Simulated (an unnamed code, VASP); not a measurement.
# Cross-check of AlP between VASP and the unnamed code, part 3 of 3

One calculation is typed for both programs; each brings its own data sets. How far apart do they land? The cell is taken from a series of runs on this material, whose earlier steps may have relaxed, scaled, displaced or heated it; both programs get it as it stands.

VASP 6.6.1 and the unnamed code.

So far: VASP: zone-centre phonons, LDA, pair 1; the unnamed code: zone-centre phonons, LDA, pair 1; Side by side; VASP: zone-centre phonons, LDA, pair 2; the unnamed code: zone-centre phonons, LDA, pair 2; Comparison.

## (8) VASP: zone-centre phonons, LDA, pair 3

Level of this step: LDA; plane waves and PAW (Al, P) (VASP).

Second derivatives magnify differences that forces hide, and they need a tight electronic threshold. The cell compared in this pair holds 38.41 Å³, against 37.86 Å³ for the pair before.

INCAR

```
SYSTEM = AlP
PREC = Accurate
ENCUT = 500
EDIFF = 1E-08
NELM = 120
ISMEAR = 0
SIGMA = 0.01
LREAL = .FALSE.
ALGO = Normal
GGA = PW92
NBANDS = 10
LORBIT = 11
LWAVE = .FALSE.
LCHARG = .FALSE.
ISIF = 2
IBRION = 8
LEPSILON = .TRUE.
LASPH = .TRUE.
GGA_COMPAT = .FALSE.
EFERMI = MIDGAP
KPAR = 2
```

POSCAR

```
AlP
1.0
    0.0866522627      2.7220928038      2.7220928038
    2.7220928038      0.0866522627      2.7220928038
    2.7220928038      2.7220928038      0.0866522627
Al P
1 1
Direct
    0.9974317509      0.9974317509      0.9974317509
    0.7525682491      0.7525682491      0.7525682491
```

KPOINTS

```
Automatic mesh
0
Gamma
12 12 12
0 0 0
```

The projector-augmented-wave data sets are Al and P (LDA family, release 64).

Started as:

```sh
$ mpirun -np 2 vasp_std
```

Numbers of over 12 decimals in the logs are rounded to 6 here.

The program printed:

```text
[... set-up lines as in an earlier step ...]
 entering main loop
       N       E                     dE             d eps       ncg     rms          rms(c)
DAV:   1     0.101771545654E+02    0.10177E+02   -0.31159E+03  3836   0.596E+02
DAV:   2    -0.110678388506E+02   -0.21245E+02   -0.20285E+02  5034   0.921E+01
DAV:   3    -0.118253327101E+02   -0.75749E+00   -0.75648E+00  4722   0.176E+01
DAV:   4    -0.118307256220E+02   -0.53929E-02   -0.53923E-02  4700   0.177E+00
[...]
DAV:  12    -0.113628425816E+02    0.35289E-06   -0.14046E-06  4194   0.543E-03    0.396E-03
DAV:  13    -0.113628425966E+02   -0.15011E-07   -0.80022E-08  4326   0.176E-03    0.543E-04
DAV:  14    -0.113628425948E+02    0.17310E-08   -0.11720E-08  2358   0.520E-04
   1 F= -.11362843E+02 E0= -.11362843E+02  d E =0.000000E+00
 Linear response reoptimize wavefunctions to high precision
DAV:   1    -0.113628425951E+02   -0.23306E-09   -0.84363E-10  3356   0.205E-04
DAV:   2    -0.113628425951E+02   -0.11369E-11   -0.43130E-11  2022   0.495E-05
 Linear response G [H, r] |phi>, progress :
  Direction:   1
[...]
force on displaced ion       1 direction 1 : -11.344   0.072   0.072
 Born effective charge ion    1 direction 1 :   2.192   0.043   0.043
 Linear response progress:
  Degree of freedom:   2/  2
       N       E                     dE             d eps       ncg     rms          rms(c)
RMM:   1    -0.503498567037E-01   -0.50350E-01    0.37642E-02 22367   0.148E+00
RMM:   2    -0.491593357210E-01    0.11905E-02   -0.88979E-04 14746   0.214E-01    0.119E-01
RMM:   3    -0.494459940452E-01   -0.28666E-03   -0.14312E-04 15372   0.612E-02    0.628E-02
RMM:   4    -0.499281560315E-01   -0.48216E-03   -0.97751E-05 15339   0.464E-02    0.150E-02
RMM:   5    -0.499295071272E-01   -0.13511E-05   -0.44871E-06 15975   0.141E-02    0.627E-03
RMM:   6    -0.499306544093E-01   -0.11473E-05    0.72193E-08 16428   0.186E-03    0.541E-03
RMM:   7    -0.499339728150E-01   -0.33184E-05    0.19372E-07 16206   0.991E-04    0.881E-04
RMM:   8    -0.499336066946E-01    0.36612E-06    0.51008E-08 16598   0.177E-04    0.229E-04
RMM:   9    -0.499336028732E-01    0.38215E-08    0.18134E-09 16658   0.421E-05    0.287E-05
 first order change of Fermi-energy   0.33974E+00
 force on displaced ion       2 direction 1 : -11.344   0.074   0.074
 Born effective charge ion    2 direction 1 :  -2.194  -0.043  -0.043
 Born effective charges drift removed
 Linear response finished
```

OUTCAR, selected parts (step 8):

```text
  Total        1.0028818      1.0028818      1.0028818     -0.5023334     -0.5023334     -0.5023334
  in kB       41.8276001     41.8276001     41.8276001    -20.9510258    -20.9510258    -20.9510258
  external PRESSURE =      41.8276001 kB  Pullay stress =       0.0000000 kB

 POSITION                                       TOTAL-FORCE (eV/Angst)
 -----------------------------------------------------------------------------------
      5.51663      5.51663      5.51663        -0.001137     -0.001137     -0.001137
      4.16233      4.16233      4.16233         0.001137      0.001137      0.001137
 -----------------------------------------------------------------------------------
    total drift:                               -0.000127     -0.000127     -0.000127

 MACROSCOPIC STATIC DIELECTRIC TENSOR (including local field effects in DFT)
 ------------------------------------------------------
           8.372161     0.086652     0.086652
           0.086652     8.372161     0.086652
           0.086652     0.086652     8.372161
 ------------------------------------------------------

 MACROSCOPIC STATIC DIELECTRIC TENSOR IONIC CONTRIBUTION
 ------------------------------------------------------
           2.000025     0.093065     0.093065
           0.093065     2.000025     0.093065
           0.093065     0.093065     2.000025
 ------------------------------------------------------

[... 1 part as in an earlier step ...]

[... 1 further part left out ...]
```

## (9) the unnamed code: zone-centre phonons, LDA, pair 3

The same cell, functional (in two slightly different forms) and mesh now go to the unnamed code, which takes its cutoff from its data sets.

The cell is taken from a series of runs on this material, whose earlier steps may have relaxed, scaled, displaced or heated it; both programs get it as it stands.

input.yaml

```yaml
crystal:
  lattice:
    - [0.0866522627, 2.7220928038, 2.7220928038]
    - [2.7220928038, 0.0866522627, 2.7220928038]
    - [2.7220928038, 2.7220928038, 0.0866522627]
  atoms:
    - { symbol: Al, position: [-0.0025682491, -0.0025682491, -0.0025682491] }
    - { symbol: P, position: [0.7525682491, 0.7525682491, 0.7525682491] }
kpoints:
  mp_grid: { grid: [12, 12, 12] }
hamiltonian:
  xc: lda
  pseudopotentials: { kind: paw, paw: { folder: soft_1 }, xc_functional: pbe }
scf:
  occupations: { method: fixed }
output:
  eigenvalues: true
phonons:
  method: dfpt
  dielectric: true
  rigid_motions: translations
```

Started as:

```sh
$ dft run input.yaml --threads 4 --pin off --max-ram 10240MiB --backend cpu --events-out ev --progress --plain --runs-dir out
```

The program printed:

```text
[...]
Crystal: 2 atoms, lattice volume = 38.415 Å³
Basis set: ecut = 420 eV, 749 PW (Γ), exchange–correlation on 54×54×54 points (8 copies of the dense FFT grid, shifted against one another)
Bands: 8, of which v1, the nominal top of the filled ones, is band 4 counted from 1 (3 counted from 0)
Symmetry: 6 space group operations
k-points: 476 of 1728 (irreducible under 2 space group operations, time reversal used)
[...]
optical modes at Γ + LO–TO along q̂ = [1.0000, 0.0000, 0.0000]:
      ω (cm⁻¹)  modes    IR ((D/Å)²/amu)
[...]
optical modes at Γ + LO–TO along q̂ = [0.0000, 1.0000, 0.0000]:
      ω (cm⁻¹)  modes    IR ((D/Å)²/amu)
[...]
514.67      1             7.7240
  optical modes at Γ + LO–TO along q̂ = [0.0000, 0.0000, 1.0000]:
      ω (cm⁻¹)  modes    IR ((D/Å)²/amu)
        460.71      1             8.0418
        463.50      1             7.4273
        514.67      1             7.7240
[key lines of the parts left out:]
SCF converged after 8 iterations
Free energy (F): -1239.995895 eV
Fermi energy:    5.591987 eV
```

Elapsed: 16 s, on 4 threads of Intel Xeon Platinum 8488C (Sapphire Rapids), shared host; peak memory 0.78 GiB.

## (10) Side by side

Compared:

| quantity | unnamed code | VASP | difference |
| --- | --- | --- | --- |
| ε∞ xx | 8.35 | 8.37 | -0.25 % |
| ε∞ yy | 8.35 | 8.37 | -0.25 % |
| ε∞ zz | 8.35 | 8.37 | -0.25 % |
| Born charge of Al1 (mean of the diagonal) (e) | 2.20 | 2.19 | 0.00 |
| Born charge of P2 (mean of the diagonal) (e) | -2.20 | -2.19 | 0.00 |
| optical mode 1 (cm⁻¹) | 459.3 | 459.5 | -0.06 % |
| optical mode 2 to 3 (cm⁻¹) | 463.5 | 464.0 | -0.11 % |

Modes are paired by rising frequency, not by their patterns, so a pair may set unlike modes beside each other; they are those without the splitting of longitudinal modes.

## (11) Results

```json
{"r.m.s. difference of the optical zone-centre modes, each program's sorted by frequency (zone-centre phonons, LDA, pair 1)": "0.35 cm⁻¹", "r.m.s. difference of the optical zone-centre modes, each program's sorted by frequency (zone-centre phonons, LDA, pair 2)": "0.48 cm⁻¹", "r.m.s. difference of the optical zone-centre modes, each program's sorted by frequency (zone-centre phonons, LDA, pair 3)": "0.44 cm⁻¹"}
```

The r.m.s. difference of the optical zone-centre modes, each program's sorted by frequency is 0.35 cm⁻¹ (zone-centre phonons, LDA, pair 1). 4 further pairs of this series are not shown here. Such differences can come from data sets, numerical settings and the points named under the comparisons, not from the functional's error against experiment.

[Lines on the potential files, build, host, timing and source positions are cut from VASP's logs without a mark.]

[Logs are printed without paths, hosts, clocks, repeated set-up lines and the standing remarks that a program may print on its own settings, such as how far it seeks lower states.]

[Hosts, paths, dates, database ids (printed as entryN), source tags and the programs' standing remarks are cut or masked in the printed files.]

[VASP runs that did not converge can be left out without a line of their own.]
